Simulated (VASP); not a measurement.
# CaPb3Se4 (P1) in VASP: single point with PBEsol

Aim: the single point of CaPb3Se4 with PBEsol.

Program: VASP 6.6.1. These are calculated values, not measurements. Logs are shortened: lines on timing, memory, paths and dates and some standing lists are left out, and cuts for length are marked.

**1. The cell of the first run**

The typed cell holds 16 atoms: a = 8.940 Å, b = 8.951 Å, c = 8.951 Å, α = 60.09°, β = 60.04°, γ = 60.04°.

**2. Single point, PBEsol**

INCAR reads:

```
ALGO = Normal
EDIFF = 1E-6
ENCUT = 520
GGA = PS
ISIF = 2
ISMEAR = -1
LASPH = True
LCHARG = False
LREAL = Auto
LWAVE = False
NBANDS = 90
NELM = 60
PREC = Accurate
SIGMA = 0.2241
```

KPOINTS reads:

```
Automatic mesh
0
Gamma
  2 2 2
  0.5 0.5 0.5
```

POSCAR reads:

```
CaPb3Se4
1.0
    0.0000000000      0.0000000000      8.9398105178
   -4.4814753951     -6.3289264927      4.4699052589
    4.4814753951     -6.3289264927      4.4699052589
Ca Pb Se
2 6 8
Direct
    0.0088074110      0.5292776773      0.4614073950
    0.4601948581      0.5332162571      0.5140406525
    0.0199267215     -0.0221028228      0.4885278955
    0.5202542364     -0.0172395497      0.5002121365
    0.5002339016      0.4866184631      0.0034046085
   -0.0130127547      0.5075190958      0.0029433031
   -0.0107872994      0.0070954460      0.0012641075
    0.5148309448     -0.0029132636     -0.0176001679
    0.1979796981      0.2853966250      0.3062033888
    0.7441869523      0.2646623767      0.2307684051
    0.7733841772      0.7451670956      0.7321715986
    0.2666354852      0.7436337450      0.7847300322
    0.2126085998      0.2970672423      0.7248455588
    0.7367762983      0.2683503588      0.7619366903
    0.2288166532      0.7366645765      0.2691897350
    0.7728375762      0.7349756506      0.2583645323
```

Potentials or basis: VASP PAW PBE potentials, release 64 (Ca_sv, Pb_d, Se).

The run is started by

```
cat potpaw_PBE.64/Ca_sv/POTCAR potpaw_PBE.64/Pb_d/POTCAR potpaw_PBE.64/Se/POTCAR > POTCAR
mpirun -np 1 vasp_std > vasp.out
```

OUTCAR:

```text
EDIFF = 1E-6
   ENCUT = 520
   GGA = PS
   ISIF = 2
   ISMEAR = -1
   LASPH = True
   LREAL = Auto
   NELM = 60
   PREC = Accurate

 ion  position               nearest neighbor table
   1  0.009  0.529  0.461-   9 2.56  15 2.71  16 2.78  13 2.97
   2  0.460  0.533  0.514-
   3  0.020  0.978  0.489-  15 2.92  11 3.03   9 3.17  10 3.38  12 3.46
   4  0.520  0.983  0.500-  11 3.07  16 3.10  12 3.14  10 3.22   9 3.34  13 3.45
   5  0.500  0.487  0.003-  12 2.88  14 2.91  10 2.99   9 3.25  15 3.27  11 3.37
   6  0.987  0.508  0.003-  16 3.07  10 3.08  11 3.08  13 3.11  12 3.29   9 3.30
   7  0.989  0.007  0.001-  12 3.06  10 3.09  16 3.10  14 3.12  15 3.22  13 3.27
   8  0.515  0.997  0.982-  14 3.14  11 3.18  16 3.38  15 3.46
   9  0.198  0.285  0.306-   1 2.56   3 3.17   5 3.25   6 3.30   4 3.34
  10  0.744  0.265  0.231-   5 2.99   6 3.08   7 3.09   4 3.22   3 3.38
  11  0.773  0.745  0.732-   3 3.03   4 3.07   6 3.08   8 3.18   5 3.37
  12  0.267  0.744  0.785-   5 2.88   7 3.06   4 3.14   6 3.29   3 3.46
  13  0.213  0.297  0.725-   1 2.97   6 3.11   7 3.27   4 3.45
  14  0.737  0.268  0.762-   5 2.91   7 3.12   8 3.14
  15  0.229  0.737  0.269-   1 2.71   3 2.92   7 3.22   5 3.27   8 3.46
  16  0.773  0.735  0.258-   1 2.78   6 3.07   4 3.10   7 3.10   8 3.38

  LATTYP: Found a body centered orthorhombic cell.
 ALAT       =     8.9398105178
 B/A-ratio  =     1.0025884522
 C/A-ratio  =     1.4158972341

  Lattice vectors:

 A1 = (   4.4814753951,   6.3289264927,  -4.4699052589)
 A2 = (  -4.4814753951,   6.3289264927,   4.4699052589)
 A3 = (   4.4814753951,  -6.3289264927,   4.4699052589)

Analysis of symmetry for initial positions (statically):
=====================================================================
 Subroutine PRICEL returns:
 Original cell was already a primitive cell.

 Routine SETGRP: Setting up the symmetry group for a
 body centered orthorhombic supercell.

 Subroutine GETGRP returns: Found  1 space group operations
 (whereof  1 operations were pure point group operations)
 out of a pool of  8 trial point group operations.

The static configuration has the point symmetry C_1 .

Analysis of symmetry for dynamics (positions and initial velocities):
=====================================================================
 Subroutine PRICEL returns:
 Original cell was already a primitive cell.

 Routine SETGRP: Setting up the symmetry group for a
 body centered orthorhombic supercell.

 Subroutine GETGRP returns: Found  1 space group operations
 (whereof  1 operations were pure point group operations)
 out of a pool of  8 trial point group operations.

The dynamic configuration has the point symmetry C_1 .

 Subroutine INISYM returns: Found  1 space group operations
 (whereof  1 operations are pure point group operations),
 and found     1 'primitive' translations

----------------------------------------------------------------------------------------

                                     Primitive cell

  volume of cell :     507.1184

  direct lattice vectors                    reciprocal lattice vectors
     0.000000000  0.000000000  8.939810518     0.000000000  0.079002340  0.111859194
    -4.481475395 -6.328926493  4.469905259    -0.111570399 -0.079002340  0.000000000
     4.481475395 -6.328926493  4.469905259     0.111570399 -0.079002340  0.000000000

  length of vectors
     8.939810518  8.950920919  8.950920919     0.136944693  0.136708901  0.136708901

  position of ions in fractional coordinates (direct lattice)
     0.008807411  0.529277677  0.461407395
     0.460194858  0.533216257  0.514040653
     0.019926721  0.977897177  0.488527895
     0.520254236  0.982760450  0.500212136
     0.500233902  0.486618463  0.003404608
     0.986987245  0.507519096  0.002943303
[... 8 lines left out ...]
     0.228816653  0.736664576  0.269189735
     0.772837576  0.734975651  0.258364532

  ion indices of the primitive-cell ions
   primitive index   ion index
                 1           1
                 2           2
                 3           3
                 4           4
                 5           5
                 6           6
[... 8 lines left out ...]
                15          15
                16          16

----------------------------------------------------------------------------------------

 KPOINTS: Automatic mesh

Automatic generation of k-mesh.
 Grid dimensions read from file:
 generate k-points for:    2    2    2

 Generating k-lattice:

  Cartesian coordinates                     Fractional coordinates (reciprocal lattice)
     0.000000000  0.039501170  0.055929597     0.500000000  0.000000000  0.000000000
    -0.055785200 -0.039501170  0.000000000     0.000000000  0.500000000  0.000000000
     0.055785200 -0.039501170  0.000000000     0.000000000  0.000000000  0.500000000

  Length of vectors
     0.068472347  0.068354451  0.068354451

  Shift w.r.t. Gamma in fractional coordinates (k-lattice)
     0.500000000  0.500000000  0.500000000

 Subroutine IBZKPT returns following result:
 ===========================================

 Found      8 irreducible k-points:

 Following reciprocal coordinates:
            Coordinates               Weight
  0.250000  0.250000  0.250000      2.000000
  0.250000  0.000000  0.000000      2.000000
 -0.250000  0.250000  0.250000      2.000000
 -0.250000  0.500000  0.500000      2.000000
  0.250000 -0.250000  0.250000      2.000000
  0.250000  0.500000  0.000000      2.000000
 -0.250000 -0.250000  0.250000      2.000000
 -0.250000  0.000000  0.500000      2.000000
   k-points           NKPTS =      8   k-points in BZ     NKDIM =      8   number of bands    NBANDS=     90
   number of dos      NEDOS =    301   number of ions     NIONS =     16
   total plane-waves  NPLWV = 343000
   dimension x,y,z NGX =    70 NGY =   70 NGZ =   70
   dimension x,y,z NGXF=   140 NGYF=  140 NGZF=  140
   ions per type =               2   6   8
   NGX,Y,Z   is equivalent  to a cutoff of  13.02, 13.00, 13.00 a.u.
   NGXF,Y,Z  is equivalent  to a cutoff of  26.03, 26.00, 26.00 a.u.
 SYSTEM =  unknown system
   PREC   = accura    normal or accurate (medium, high low for compatibility)
   ISTART =      0    job   : 0-new  1-cont  2-samecut
   ICHARG =      2    charge: 1-file 2-atom 10-const
   ISPIN  =      1    spin polarized calculation?
   LNONCOLLINEAR =      F non collinear calculations
   LSORBIT =      F    spin-orbit coupling
   LASPH  =      T    aspherical Exc in radial PAW
   ENCUT  =  520.0 eV  38.22 Ry    6.18 a.u.  16.62 16.64 16.64*2*pi/ulx,y,z
   NELM   =     60;   NELMIN=  2; NELMDL= -5     # of ELM steps
   EDIFF  = 0.1E-05   stopping-criterion for ELM
   LREAL  =      T    real-space projection
   EDIFFG = 0.1E-04   stopping-criterion for IOM
   NSW    =      0    number of steps for IOM
   IBRION =     -1    ionic relax: 0-MD 1-quasi-New 2-CG
   NFREE  =      0    steps in history (QN), initial steepest desc. (CG)
   ISIF   =      2    stress and relaxation
   ISYM   =      2    0-nonsym 1-usesym 2-fastsym
   POTIM  = 0.5000    time-step for ionic-motion
   TEBEG  =    0.0;   TEEND  =   0.0 temperature during run
   PSTRESS=    0.0 pullay stress
   NELECT =     152.0000    total number of electrons
   NUPDOWN=      -1.0000    fix difference up-down
   EMIN   =  10.00;   EMAX   =-10.00  energy-range for DOS
   EFERMI =   0.00;   METHOD = LEGACY
   ISMEAR =    -1;   SIGMA  =   0.22  broadening in eV -4-tet -1-fermi 0-gaus
   EFERMI_NEDOS =   21; number of points for ismear=-14 and -15
   IALGO  =     38    algorithm
   IMIX   =      4    mixing-type and parameters
     AMIX     =   0.40;   BMIX     =  1.00
     AMIX_MAG =   1.60;   BMIX_MAG =  1.00
  volume/ion in A,a.u.               =      31.69       213.89
  Fermi-wavevector in a.u.,A,eV,Ry     =   1.095602  2.070388 16.331674  1.200344
  Thomas-Fermi vector in A             =   2.231929
   LORBIT       =      0    0 simple, 1 ext, 2 COOP (PROOUT), +10 PAW based schemes
   GGA     = PS    functional components
   LHFCALC =     F    Hartree Fock is set to
   AEXX    =    0.0000 exact exchange contribution
   IVDW    =     0    specifies the selected vdW correction
   LEPSILON=     F    determine dielectric tensor
   LRPA    =     F    only Hartree local field effects (RPA)
 non-spin polarized calculation
  energy-cutoff  :      520.00
  volume of cell :      507.12
 maximum number of plane-waves:     13668
 NGX is ok and might be reduce to    70
   NGX = 33   NGY = 33   NGZ = 33

 number of electron     152.0000003 magnetization

 Free energy of the ion-electron system (eV)
  ---------------------------------------------------
  ext. energy  EPLUGINS =         0.00000000
  ---------------------------------------------------
  free energy    TOTEN  =       -70.87355526 eV

  energy without entropy =      -70.70319771  energy(sigma->0) =      -70.78837649

 E-fermi :   3.6784     XC(G=0):  -9.0513

 val. band max:        2.8345709335   @ k =  -0.2500   0.0000   0.5000
 cond. band min:       4.3117939053   @ k =   0.2500   0.2500   0.2500
 fundamental gap:      1.4772229718
 Fermi energy:         3.6783767803

 k-point     1 :       0.2500    0.2500    0.2500
  band No.  band energies     occupation
      1     -37.8326      2.00000
      2     -36.3951      2.00000
      3     -18.9129      2.00000
      4     -18.8889      2.00000
      5     -18.8672      2.00000
      6     -17.6130      2.00000
[... 80 lines left out ...]
     87       6.0803      0.00004
     88       6.2158      0.00002

 k-point     2 :       0.2500    0.0000    0.0000
  band No.  band energies     occupation
      1     -37.8326      2.00000
      2     -36.3951      2.00000
      3     -18.9129      2.00000
      4     -18.8889      2.00000
      5     -18.8672      2.00000
      6     -17.6130      2.00000
[... 535 lines left out ...]
     87       6.1819      0.00003
     88       6.2836      0.00002

 k-point     8 :      -0.2500    0.0000    0.5000
  band No.  band energies     occupation
      1     -37.8326      2.00000
      2     -36.3951      2.00000
      3     -18.9129      2.00000
      4     -18.8889      2.00000
      5     -18.8672      2.00000
      6     -17.6130      2.00000
[... 80 lines left out ...]
     87       6.0713      0.00005
     88       6.3859      0.00001
 [bands above 88 left out]

------------------------ aborting loop because EDIFF is reached ----------------------------------------

  FORCE on cell =-STRESS in cart. coord.  units (eV):
  Direction    XX          YY          ZZ          XY          YZ          ZX
  --------------------------------------------------------------------------------------
  -------------------------------------------------------------------------------------
  Total      -12.6953127     -8.6661649    -13.1251177      0.6696105      0.1819948      0.9283117
  in kB      -40.1092560    -27.3796664    -41.4671714      2.1155507      0.5749900      2.9328850
  external PRESSURE =     -36.3186979 kB  Pullay stress =       0.0000000 kB

 VOLUME and BASIS-vectors are now :
 -----------------------------------------------------------------------------
  energy-cutoff  :      520.00
  volume of cell :      507.12
      direct lattice vectors                 reciprocal lattice vectors
     0.000000000  0.000000000  8.939810518     0.000000000  0.079002340  0.111859194
    -4.481475395 -6.328926493  4.469905259    -0.111570399 -0.079002340  0.000000000
     4.481475395 -6.328926493  4.469905259     0.111570399 -0.079002340  0.000000000

 POSITION                                       TOTAL-FORCE (eV/Angst)
 -----------------------------------------------------------------------------------
     -0.30416     -6.26997      4.50701         0.929511     -1.521553     -0.188502
     -0.08594     -6.62801      8.79519         0.366711      0.271034      0.109357
     -2.19310     -9.28090      6.73292        -0.283754     -0.382428     -0.074613
     -2.16253     -9.38562     11.27972        -0.221324     -0.324544     -0.148588
     -2.16551     -3.10132      6.66235         0.354494     -0.055963      0.015996
     -2.26124     -3.23068     11.10520         0.318145      0.374957      0.128293
[... 8 lines left out ...]
     -2.09498     -6.36598      6.54165        -0.756755     -0.226058      1.095847
     -2.13592     -6.28678     11.34916        -0.584451     -0.440235     -1.059281
 -----------------------------------------------------------------------------------
    total drift:                                0.006638      0.011994      0.010510

  FREE ENERGIE OF THE ION-ELECTRON SYSTEM (eV)
  ---------------------------------------------------
  free  energy   TOTEN  =       -70.8735552647 eV

  energy  without entropy=      -70.7031977116  energy(sigma->0) =      -70.78837649
```

It took 20 min on 1 thread of Intel Xeon 8259CL, shared host; peak memory 0.81 GiB.

What came out:

```
Free energy            : -70.8736 eV
Pressure               : -3.6 GPa
Largest force          : 2.469 eV/Å
Band gap on the k mesh : 1.48 eV (least direct gap 1.58 eV)
```

Forces in eV/Å, atoms in the order of the input:
```
Ca   0.930 -1.522 -0.189
Ca   0.367  0.271  0.109
Pb  -0.284 -0.382 -0.075
Pb  -0.221 -0.325 -0.149
Pb   0.354 -0.056  0.016
Pb   0.318  0.375  0.128
Pb  -0.340 -0.169  0.096
Pb  -0.369  0.138  0.143
Se   0.014  2.468  0.083
Se   0.526 -0.284  0.469
Se  -0.016 -0.715 -0.199
Se  -0.749  0.604 -0.684
Se   0.564  0.000  0.783
Se   0.247  0.263 -0.570
Se  -0.757 -0.226  1.096
Se  -0.584 -0.440 -1.059
```

Caveat: the cell stands under tension; the atoms stand as in a frame of molecular dynamics; the PAW data sets were made with another functional, which shifts forces and pressure a little; spin-orbit coupling is left out, which moves the levels of the heavy elements; a shifted mesh leaves out Γ, where band edges can lie.
